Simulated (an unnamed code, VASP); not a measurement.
# CdIn2O4 in two plane-wave programs, part 2 of 2

One calculation is typed for both programs; each brings its own data sets. How far apart do they land? Of the first pair: The cell is taken from a series of runs on this material, whose earlier steps may have relaxed, scaled, displaced or heated it; both programs get it as it stands.

VASP 6.6.1 and the unnamed code.

So far. Step 2 (VASP: single point, PBE): The run ends at a pressure of -0.30 GPa, with forces up to 0.97 eV/Å.

### 4. Differences

Known differences besides the potentials themselves: the data sets hold 172 valence electrons in the unnamed code (on PAW files that the input asks for by source) and 124 in VASP; the cutoff is 930 eV in the unnamed code and 520 eV in VASP. Total energies have different zeros and are not compared.

Both answers:

```csv
quantity,unnamed code,VASP,difference
gap on the k mesh (eV),0.882,0.870,+0.013
```

Forces on 7 of the 14 atoms, those with the largest forces and the largest differences (eV/Å; atoms numbered as in POSCAR):

```csv
atom,"unnamed code x, y, z","VASP x, y, z"
O7,"-0.531, -0.531, -0.531","-0.560, -0.560, -0.560"
O8,"0.531, -0.531, -0.531","0.560, -0.560, -0.560"
O10,"-0.531, 0.531, -0.531","-0.560, 0.560, -0.560"
O11,"-0.531, 0.531, 0.531","-0.560, 0.560, 0.560"
O12,"0.531, 0.531, 0.531","0.560, 0.560, 0.560"
O13,"0.531, -0.531, 0.531","0.560, -0.560, 0.560"
O14,"-0.531, -0.531, 0.531","-0.560, -0.560, 0.560"
```

The forces differ by 22 meV/Å r.m.s., which is 5.1 % of the r.m.s. force of 0.423 eV/Å (both taken over all components). A gap on the mesh is an upper bound, since the band edges may lie between its points.

### 5. What the set-up changes

Further runs change the set-up of one program: the unnamed code's method, potentials or start, or VASP's data sets, cutoff or form of LDA. The table gives the unnamed code less VASP for each quantity, since a change that brings one quantity closer may part another.

```csv
run,r.m.s. force difference (meV/Å),gap on the k mesh (eV)
as above,22,0.013
"VASP with the data sets Cd_sv_GW, In_sv_GW and O",4.3,0.0088
```

### 6. The unnamed code: relaxation of cell and atoms, PBE

The relaxed volume is the usual yardstick between codes: in a stiff, nearly cubic crystal its relative difference is about their pressure difference at one cell divided by the bulk modulus. Its start cell is another than that of the pair before, and may be another structure of the material.

The two relaxations start from unlike cells of this crystal, so only their ends are compared.

input.yaml

```yaml
crystal:
  lattice:
    - [0.0, 4.583, 4.583]
    - [4.583, 0.0, 4.583]
    - [4.583, 4.583, 0.0]
  atoms:
    - { symbol: Cd, position: [0.0, 0.0, 0.0] }
    - { symbol: Cd, position: [0.25, 0.25, 0.25] }
    - { symbol: In, position: [0.625, 0.625, 0.625] }
    - { symbol: In, position: [0.125, 0.625, 0.625] }
    - { symbol: In, position: [0.625, 0.625, 0.125] }
    - { symbol: In, position: [0.625, 0.125, 0.625] }
    - { symbol: O, position: [0.865, 0.865, 0.865] }
    - { symbol: O, position: [0.845, 0.385, 0.385] }
    - { symbol: O, position: [0.865, 0.865, 0.405] }
    - { symbol: O, position: [0.385, 0.845, 0.385] }
    - { symbol: O, position: [0.405, 0.865, 0.865] }
    - { symbol: O, position: [0.385, 0.385, 0.385] }
    - { symbol: O, position: [0.865, 0.405, 0.865] }
    - { symbol: O, position: [0.385, 0.385, 0.845] }
kpoints:
  mp_grid: { grid: [6, 6, 6] }
scf:
  occupations: { method: fermi_dirac, width: 0.02 }
hamiltonian:
  xc: pbe
  pseudopotentials: { kind: paw }
output:
  forces: true
relax:
  f_tol: 0.01
  max_steps: 50
  cell: {}
```

The run is started by

```sh
$ dft run input.yaml --threads 4 --pin off --max-ram 14336MiB --backend cpu --events-out ev --progress --plain --runs-dir out
```

Numbers of over 12 decimals in the logs are rounded to 6 here.

What it wrote:

```text
[...]
Crystal: 14 atoms, lattice volume = 192.522 Å³
Basis set: ecut = 420 eV, 3719 PW (Γ), exchange–correlation on 90×90×90 points (8 copies of the dense FFT grid, shifted against one another)
Bands: 84, of which v1, the nominal top of the filled ones, is band 70 counted from 1 (69 counted from 0)
Symmetry: 48 space group operations
[...]
k-points: 16 of 216
[...]
- { symbol: O, position: [0.861976, 0.861976, 0.861976] }
    - { symbol: O, position: [0.835927, 0.388024, 0.388024] }
    - { symbol: O, position: [0.861976, 0.861976, 0.414073] }
    - { symbol: O, position: [0.388024, 0.835927, 0.388024] }
    - { symbol: O, position: [0.414073, 0.861976, 0.861976] }
    - { symbol: O, position: [0.388024, 0.388024, 0.388024] }
    - { symbol: O, position: [0.861976, 0.414073, 0.861976] }
    - { symbol: O, position: [0.388024, 0.388024, 0.835927] }
[key lines of the parts left out:]
SCF converged after 6 iterations
Free energy (F): -43440.101502 eV
Fermi energy:    8.486615 eV
P = ⅓ Tr σ = 0.0415 GPa (0.415 kbar)
```

The job ended after 23 s (4 threads of Arm Neoverse V1, shared host; peak memory 0.81 GiB).

### 7. VASP: relaxation of cell and atoms, PBE

Its own start cell and the same functional, mesh and smearing now go to VASP, with its own data sets.

INCAR

```
SYSTEM = CdIn2O4
PREC = Accurate
ENCUT = 600
EDIFF = 1E-07
NELM = 120
ISMEAR = -1
SIGMA = 0.02
LREAL = .FALSE.
ALGO = Normal
GGA = PE
NBANDS = 76
LORBIT = 11
LWAVE = .FALSE.
LCHARG = .FALSE.
ISIF = 3
IBRION = 2
NSW = 80
EDIFFG = -0.005
LASPH = .TRUE.
GGA_COMPAT = .FALSE.
NELMIN = 4
EFERMI = MIDGAP
KPAR = 4
```

POSCAR

```
CdIn2O4
1.0
    0.0000000000      4.6651346893      4.6651346893
    4.6651346893      0.0000000000      4.6651346893
    4.6651346893      4.6651346893      0.0000000000
Cd In O
2 4 8
Direct
    0.0000000000      0.0000000000      0.0000000000
    0.2500000000      0.2500000000      0.2500000000
    0.6250000000      0.6250000000      0.6250000000
    0.1250000000      0.6250000000      0.6250000000
    0.6250000000      0.6250000000      0.1250000000
    0.6250000000      0.1250000000      0.6250000000
    0.8618002224      0.8618002224      0.8618002224
    0.8354006671      0.3881997776      0.3881997776
    0.8618002224      0.8618002224      0.4145993329
    0.3881997776      0.8354006671      0.3881997776
    0.4145993329      0.8618002224      0.8618002224
    0.3881997776      0.3881997776      0.3881997776
    0.8618002224      0.4145993329      0.8618002224
    0.3881997776      0.3881997776      0.8354006671
```

KPOINTS

```
Automatic mesh
0
Gamma
6 6 6
0 0 0
```

Potentials, in the order of the species: Cd, In_d and O (PBE family, release 64).

The run is started by

```sh
$ mpirun -np 4 vasp_std
```

What it wrote:

```text
[... set-up lines as in an earlier step ...]
 entering main loop
       N       E                     dE             d eps       ncg     rms          rms(c)
DAV:   1     0.193708147050E+04    0.19371E+04   -0.62738E+04  2480   0.234E+03
DAV:   2     0.338090272133E+03   -0.15990E+04   -0.15249E+04  2504   0.676E+02
DAV:   3    -0.432858620121E+02   -0.38138E+03   -0.36263E+03  2632   0.280E+02
DAV:   4    -0.846612341769E+02   -0.41375E+02   -0.40639E+02  3232   0.952E+01
[...]
DAV:  15    -0.717116705373E+02    0.70422E-06   -0.43819E-06  3200   0.146E-02    0.406E-03
DAV:  16    -0.717116703388E+02    0.19852E-06   -0.35539E-07  2320   0.292E-03    0.102E-03
DAV:  17    -0.717116703341E+02    0.47148E-08   -0.43444E-08  1720   0.110E-03
   1 F= -.71711670E+02 E0= -.71711670E+02  d E =-.717117E+02
[...]
N       E                     dE             d eps       ncg     rms          rms(c)
DAV:   1    -0.717127783252E+02   -0.11080E-02   -0.27616E-02  3196   0.145E+00    0.271E-01
DAV:   2    -0.717117982064E+02    0.98012E-03   -0.28216E-03  3160   0.380E-01    0.715E-02
DAV:   3    -0.717116859166E+02    0.11229E-03   -0.26439E-04  3212   0.208E-01    0.506E-02
DAV:   4    -0.717116767821E+02    0.91345E-05   -0.49799E-05  3552   0.689E-02    0.337E-02
DAV:   5    -0.717116808676E+02   -0.40855E-05   -0.68159E-06  3080   0.148E-02    0.879E-03
DAV:   6    -0.717116818891E+02   -0.10215E-05   -0.96427E-07  2944   0.125E-02    0.432E-03
DAV:   7    -0.717116829379E+02   -0.10488E-05   -0.28881E-07  1936   0.332E-03    0.614E-04
DAV:   8    -0.717116829032E+02    0.34675E-07   -0.30695E-08  1396   0.131E-03
   2 F= -.71711683E+02 E0= -.71711683E+02  d E =-.125692E-04
 trial-energy change:   -0.000013  1 .order   -0.000015   -0.000094    0.000065
 step:   0.5730(harm=  0.5924)  dis= 0.00001  next Energy=   -71.711697 (dE=-0.265E-04)
 reached required accuracy - stopping structural energy minimisation
```

Parts of OUTCAR (step 7):

```text
  Total        0.0671324      0.0671324      0.0671324      0.0000000      0.0000000      0.0000000
  in kB        0.5302100      0.5302100      0.5302100      0.0000000      0.0000000      0.0000000
  external PRESSURE =       0.5302100 kB  Pullay stress =       0.0000000 kB

 POSITION                                       TOTAL-FORCE (eV/Angst)
 -----------------------------------------------------------------------------------
      0.00000      0.00000      0.00000         0.000000     -0.000000     -0.000000
      2.33180      2.33180      2.33180         0.000000     -0.000000     -0.000000
      5.82950      5.82950      5.82950         0.000000     -0.000000     -0.000000
      5.82950      3.49770      3.49770         0.000000     -0.000000     -0.000000
      3.49770      3.49770      5.82950         0.000000     -0.000000     -0.000000
      3.49770      5.82950      3.49770         0.000000     -0.000000     -0.000000
      8.03821      8.03821      8.03821         0.002389      0.002389      0.002389
      3.62080      5.70641      5.70641        -0.002389      0.002389      0.002389
      5.95260      5.95260      8.03821        -0.002389     -0.002389      0.002389
      5.70641      3.62080      5.70641         0.002389     -0.002389      0.002389
      8.03821      5.95260      5.95260         0.002389     -0.002389     -0.002389
      3.62080      3.62080      3.62080        -0.002389     -0.002389     -0.002389
      5.95260      8.03821      5.95260        -0.002389      0.002389     -0.002389
      5.70641      5.70641      3.62080         0.002389      0.002389     -0.002389
 -----------------------------------------------------------------------------------
    total drift:                               -0.000000     -0.000000     -0.000000

  FREE ENERGIE OF THE ION-ELECTRON SYSTEM (eV)
  ---------------------------------------------------
  free  energy   TOTEN  =       -71.7116829032 eV

  energy  without entropy=      -71.7116829032  energy(sigma->0) =      -71.71168290

 reached required accuracy - stopping structural energy minimisation

[... 3 further parts left out ...]
[key lines of the parts left out:]
E-fermi :   3.6006
```

The run keeps the 48 symmetry operations of its start, so it cannot find a distortion of lower symmetry.

### 8. Comparison

What differs besides the data sets and the points named for the pairs above, as far as they apply: the data sets hold 140 valence electrons in the unnamed code (on its default PAW (the set named soft_2) files) and 124 in VASP; the cutoff is 420 eV in the unnamed code and 600 eV in VASP; the unnamed code adds a Pulay correction to the stress that steers its cell, VASP none. Total energies have different zeros and are not compared.

Compared:

```csv
quantity,unnamed code,VASP,difference
volume (Å³),202.07,202.86,-0.39 %
"edge a after relaxation, in the typed setting (Å)",6.587,6.595,-0.13 %
```

### 9. The unnamed code: single point, r2SCAN

A single point takes one fixed geometry, so differences don't come from the geometry; what else differs is listed under the comparison.

The cell is taken from a series of runs on this material, whose earlier steps may have relaxed, scaled, displaced or heated it; both programs get it as it stands.

input.yaml, as its differences from that of step 6:

```diff
@@ -21,13 +21,14 @@
 kpoints:
-  mp_grid: { grid: [6, 6, 6] }
+  mp_grid: { grid: [4, 4, 4] }
 scf:
   occupations: { method: fermi_dirac, width: 0.02 }
+  n_extra_bands: 11
 hamiltonian:
-  xc: pbe
-  pseudopotentials: { kind: paw }
+  xc: r2scan
+  pseudopotentials: { kind: paw, source: dft }
 output:
   forces: true
-relax:
-  f_tol: 0.01
-  max_steps: 50
-  cell: {}
+  core_levels:
+    shells: { O: ["1s"], Cd: ["3d"], In: ["3d"] }
+    counted_from: conduction_bottom
+    add_spin: false
```

The run is started by

```sh
$ dft run input.yaml --threads 4 --pin off --max-ram 14336MiB --backend cpu --events-out ev --progress --plain --runs-dir out
```

What it wrote:

```text
[...]
Crystal: 14 atoms, lattice volume = 192.522 Å³
Basis set: ecut = 1050 eV, 14841 PW (Γ), exchange–correlation on 320×320×320 points (64 copies of the dense FFT grid, shifted against one another)
Bands: 97, of which v1, the nominal top of the filled ones, is band 86 counted from 1 (85 counted from 0)
Symmetry: 48 space group operations
[...]
k-points: 8 of 64
[...]
the holes have no spin, as output.core_levels.add_spin types it
  atom         alike  shell      binding/eV   shift/eV difference/eV images/eV   SCF
  Cd 0             2     3d               –     +0.000       407.560         –    10
  In 2             4     3d               –     +0.000       447.536         –    10
  O 6              8     1s               –     +0.000       530.347         –    11
[...]
[key lines of the parts left out:]
SCF converged after 9 iterations
Free energy (F): -57013.957254 eV
Fermi energy:    10.202573 eV
```

Elapsed: 2.4 min, on 4 threads of Arm Neoverse V1, shared host; peak memory 4 GiB.

### 10. VASP: single point, r2SCAN

The same cell, functional, mesh and smearing now go to VASP, with its own data sets.

INCAR

```
SYSTEM = CdIn2O4
PREC = Accurate
ENCUT = 580
EDIFF = 1E-06
NELM = 120
ISMEAR = -1
SIGMA = 0.02
LREAL = .FALSE.
ALGO = Normal
METAGGA = R2SCAN
LASPH = .TRUE.
NBANDS = 76
LORBIT = 11
LWAVE = .FALSE.
LCHARG = .FALSE.
ISIF = 2
GGA_COMPAT = .FALSE.
EFERMI = MIDGAP
LMIXTAU = .TRUE.
KPAR = 4
```

POSCAR

```
CdIn2O4
1.0
    0.0000000000      4.5830000000      4.5830000000
    4.5830000000      0.0000000000      4.5830000000
    4.5830000000      4.5830000000      0.0000000000
Cd In O
2 4 8
Direct
    0.0000000000      0.0000000000      0.0000000000
    0.2500000000      0.2500000000      0.2500000000
    0.6250000000      0.6250000000      0.6250000000
    0.1250000000      0.6250000000      0.6250000000
    0.6250000000      0.6250000000      0.1250000000
    0.6250000000      0.1250000000      0.6250000000
    0.8650000000      0.8650000000      0.8650000000
    0.8450000000      0.3850000000      0.3850000000
    0.8650000000      0.8650000000      0.4050000000
    0.3850000000      0.8450000000      0.3850000000
    0.4050000000      0.8650000000      0.8650000000
    0.3850000000      0.3850000000      0.3850000000
    0.8650000000      0.4050000000      0.8650000000
    0.3850000000      0.3850000000      0.8450000000
```

KPOINTS

```
Automatic mesh
0
Gamma
4 4 4
0 0 0
```

The run is started by

```sh
$ mpirun -np 4 vasp_std
```

What it wrote:

```text
[banner, memory and clock lines left out]
running    4 mpi-ranks, on    1 nodes
[...]
|                                                                             |
|               ----> ADVICE to this user running VASP <----                  |
|                                                                             |
|     You enforced a specific xc type in the INCAR file but a different       |
|     [... a line on the potential file left out ...]
|     I HOPE YOU KNOW WHAT YOU ARE DOING!                                     |
|                                                                             |

 LDA part: xc-table for (None), standard interpolation
 POSCAR, INCAR and KPOINTS ok, starting setup
[...]
entering main loop
       N       E                     dE             d eps       ncg     rms          rms(c)
DAV:   1     0.180886054880E+04    0.18089E+04   -0.62913E+04  1256   0.238E+03
DAV:   2     0.189529197219E+03   -0.16193E+04   -0.15404E+04  1248   0.690E+02
DAV:   3    -0.205868539144E+03   -0.39540E+03   -0.37923E+03  1316   0.291E+02
DAV:   4    -0.246777820314E+03   -0.40909E+02   -0.40294E+02  1616   0.993E+01
[...]
DAV:  19    -0.201799231181E+03   -0.27450E-04   -0.55841E-05  1672   0.431E-02    0.138E-02
DAV:  20    -0.201799234781E+03   -0.35997E-05   -0.62287E-06  1416   0.134E-02    0.114E-02
DAV:  21    -0.201799234061E+03    0.71930E-06   -0.50923E-07   768   0.498E-03
   1 F= -.20179923E+03 E0= -.20179923E+03  d E =-.207748E-18
```

From OUTCAR (step 10):

```text
  Total        2.0525661      2.0525661      2.0525661      0.0000000      0.0000000      0.0000000
  in kB       17.0815853     17.0815853     17.0815853      0.0000000      0.0000000      0.0000000
  external PRESSURE =      17.0815853 kB  Pullay stress =       0.0000000 kB

 POSITION                                       TOTAL-FORCE (eV/Angst)
 -----------------------------------------------------------------------------------
      0.00000      0.00000      0.00000         0.000000      0.000000      0.000000
      2.29150      2.29150      2.29150         0.000000      0.000000     -0.000000
      5.72875      5.72875      5.72875         0.000000      0.000000      0.000000
      5.72875      3.43725      3.43725         0.000000      0.000000      0.000000
      3.43725      3.43725      5.72875         0.000000      0.000000     -0.000000
      3.43725      5.72875      3.43725         0.000000      0.000000     -0.000000
      7.92859      7.92859      7.92859        -0.631423     -0.631423     -0.631423
      3.52891      5.63709      5.63709         0.631423     -0.631423     -0.631423
      5.82041      5.82041      7.92859         0.631423      0.631423     -0.631423
      5.63709      3.52891      5.63709        -0.631423      0.631423     -0.631423
      7.92859      5.82041      5.82041        -0.631423      0.631423      0.631423
      3.52891      3.52891      3.52891         0.631423      0.631423      0.631423
      5.82041      7.92859      5.82041         0.631423     -0.631423      0.631423
      5.63709      5.63709      3.52891        -0.631423     -0.631423      0.631423
 -----------------------------------------------------------------------------------
    total drift:                               -0.000000     -0.000000      0.000000

  FREE ENERGIE OF THE ION-ELECTRON SYSTEM (eV)
  ---------------------------------------------------
  free  energy   TOTEN  =      -201.7992340612 eV

  energy  without entropy=     -201.7992340612  energy(sigma->0) =     -201.79923406

[... 1 part as in an earlier step ...]

[... 2 further parts left out ...]
[key lines of the parts left out:]
E-fermi :   4.0645
```

The run ends at a pressure of 1.71 GPa, with forces up to 1.1 eV/Å.

### 11. Side by side

What differs besides the data sets and the points named for the pairs above, as far as they apply: VASP keeps PBE cores, the unnamed code makes them for the functional; the data sets hold 172 valence electrons in the unnamed code (on PAW files that the input asks for by source) and 124 in VASP; the cutoff is 1050 eV in the unnamed code and 580 eV in VASP. Total energies have different zeros and are not compared.

The two programs side by side:

```csv
quantity,unnamed code,VASP,difference
gap on the k mesh (eV),1.587,1.573,+0.015
```

Forces on 8 of the 14 atoms, those with the largest forces and the largest differences (eV/Å; atoms numbered as in POSCAR):

```csv
atom,"unnamed code x, y, z","VASP x, y, z"
O7,"-0.609, -0.609, -0.609","-0.631, -0.631, -0.631"
O8,"0.609, -0.609, -0.609","0.631, -0.631, -0.631"
O9,"0.609, 0.609, -0.609","0.631, 0.631, -0.631"
O10,"-0.609, 0.609, -0.609","-0.631, 0.631, -0.631"
O11,"-0.609, 0.609, 0.609","-0.631, 0.631, 0.631"
O12,"0.609, 0.609, 0.609","0.631, 0.631, 0.631"
O13,"0.609, -0.609, 0.609","0.631, -0.631, 0.631"
O14,"-0.609, -0.609, 0.609","-0.631, -0.631, 0.631"
```

The forces differ by 17 meV/Å r.m.s., which is 3.6 % of the r.m.s. force of 0.477 eV/Å (both taken over all components). A gap on the mesh is an upper bound, since the band edges may lie between its points.

### 12. Summary of results

| Quantity | Value |
| --- | --- |
| r.m.s. force difference (single point, PBE) | 5.1 % of the r.m.s. force |
| difference in volume (relaxation of cell and atoms, PBE) | -0.39 % |
| r.m.s. force difference (single point, r2SCAN) | 3.6 % of the r.m.s. force |

What this shows: The r.m.s. force difference is 5.1 % of the r.m.s. force (single point, PBE), beyond the 3 % picked in this series as the mark of a large difference. The data sets hold unlike numbers of valence electrons (172 in the unnamed code and 124 in VASP and 140 in the unnamed code and 124 in VASP), so part of the differences may come from the potentials. Single point, PBE, VASP with the data sets Cd_sv_GW, In_sv_GW and O: r.m.s. force difference goes from 22 to 4.3 meV/Å; the difference in gap on the k mesh goes from 0.013 to 0.0088 eV. What causes the difference of the single point, r2SCAN pair stays open here. Such differences can come from data sets, numerical settings and the points named under the comparisons, not from the functional's error against experiment.

[Lines on the potential files, build, host, timing and source positions are cut from VASP's logs without a mark.]

[Logs are printed without paths, hosts, clocks, repeated set-up lines and the standing remarks that a program may print on its own settings, such as how far it seeks lower states.]

[Hosts, paths, dates, database ids (printed as entryN), source tags and the programs' standing remarks are cut or masked in the printed files.]

[VASP runs that did not converge can be left out without a line of their own.]
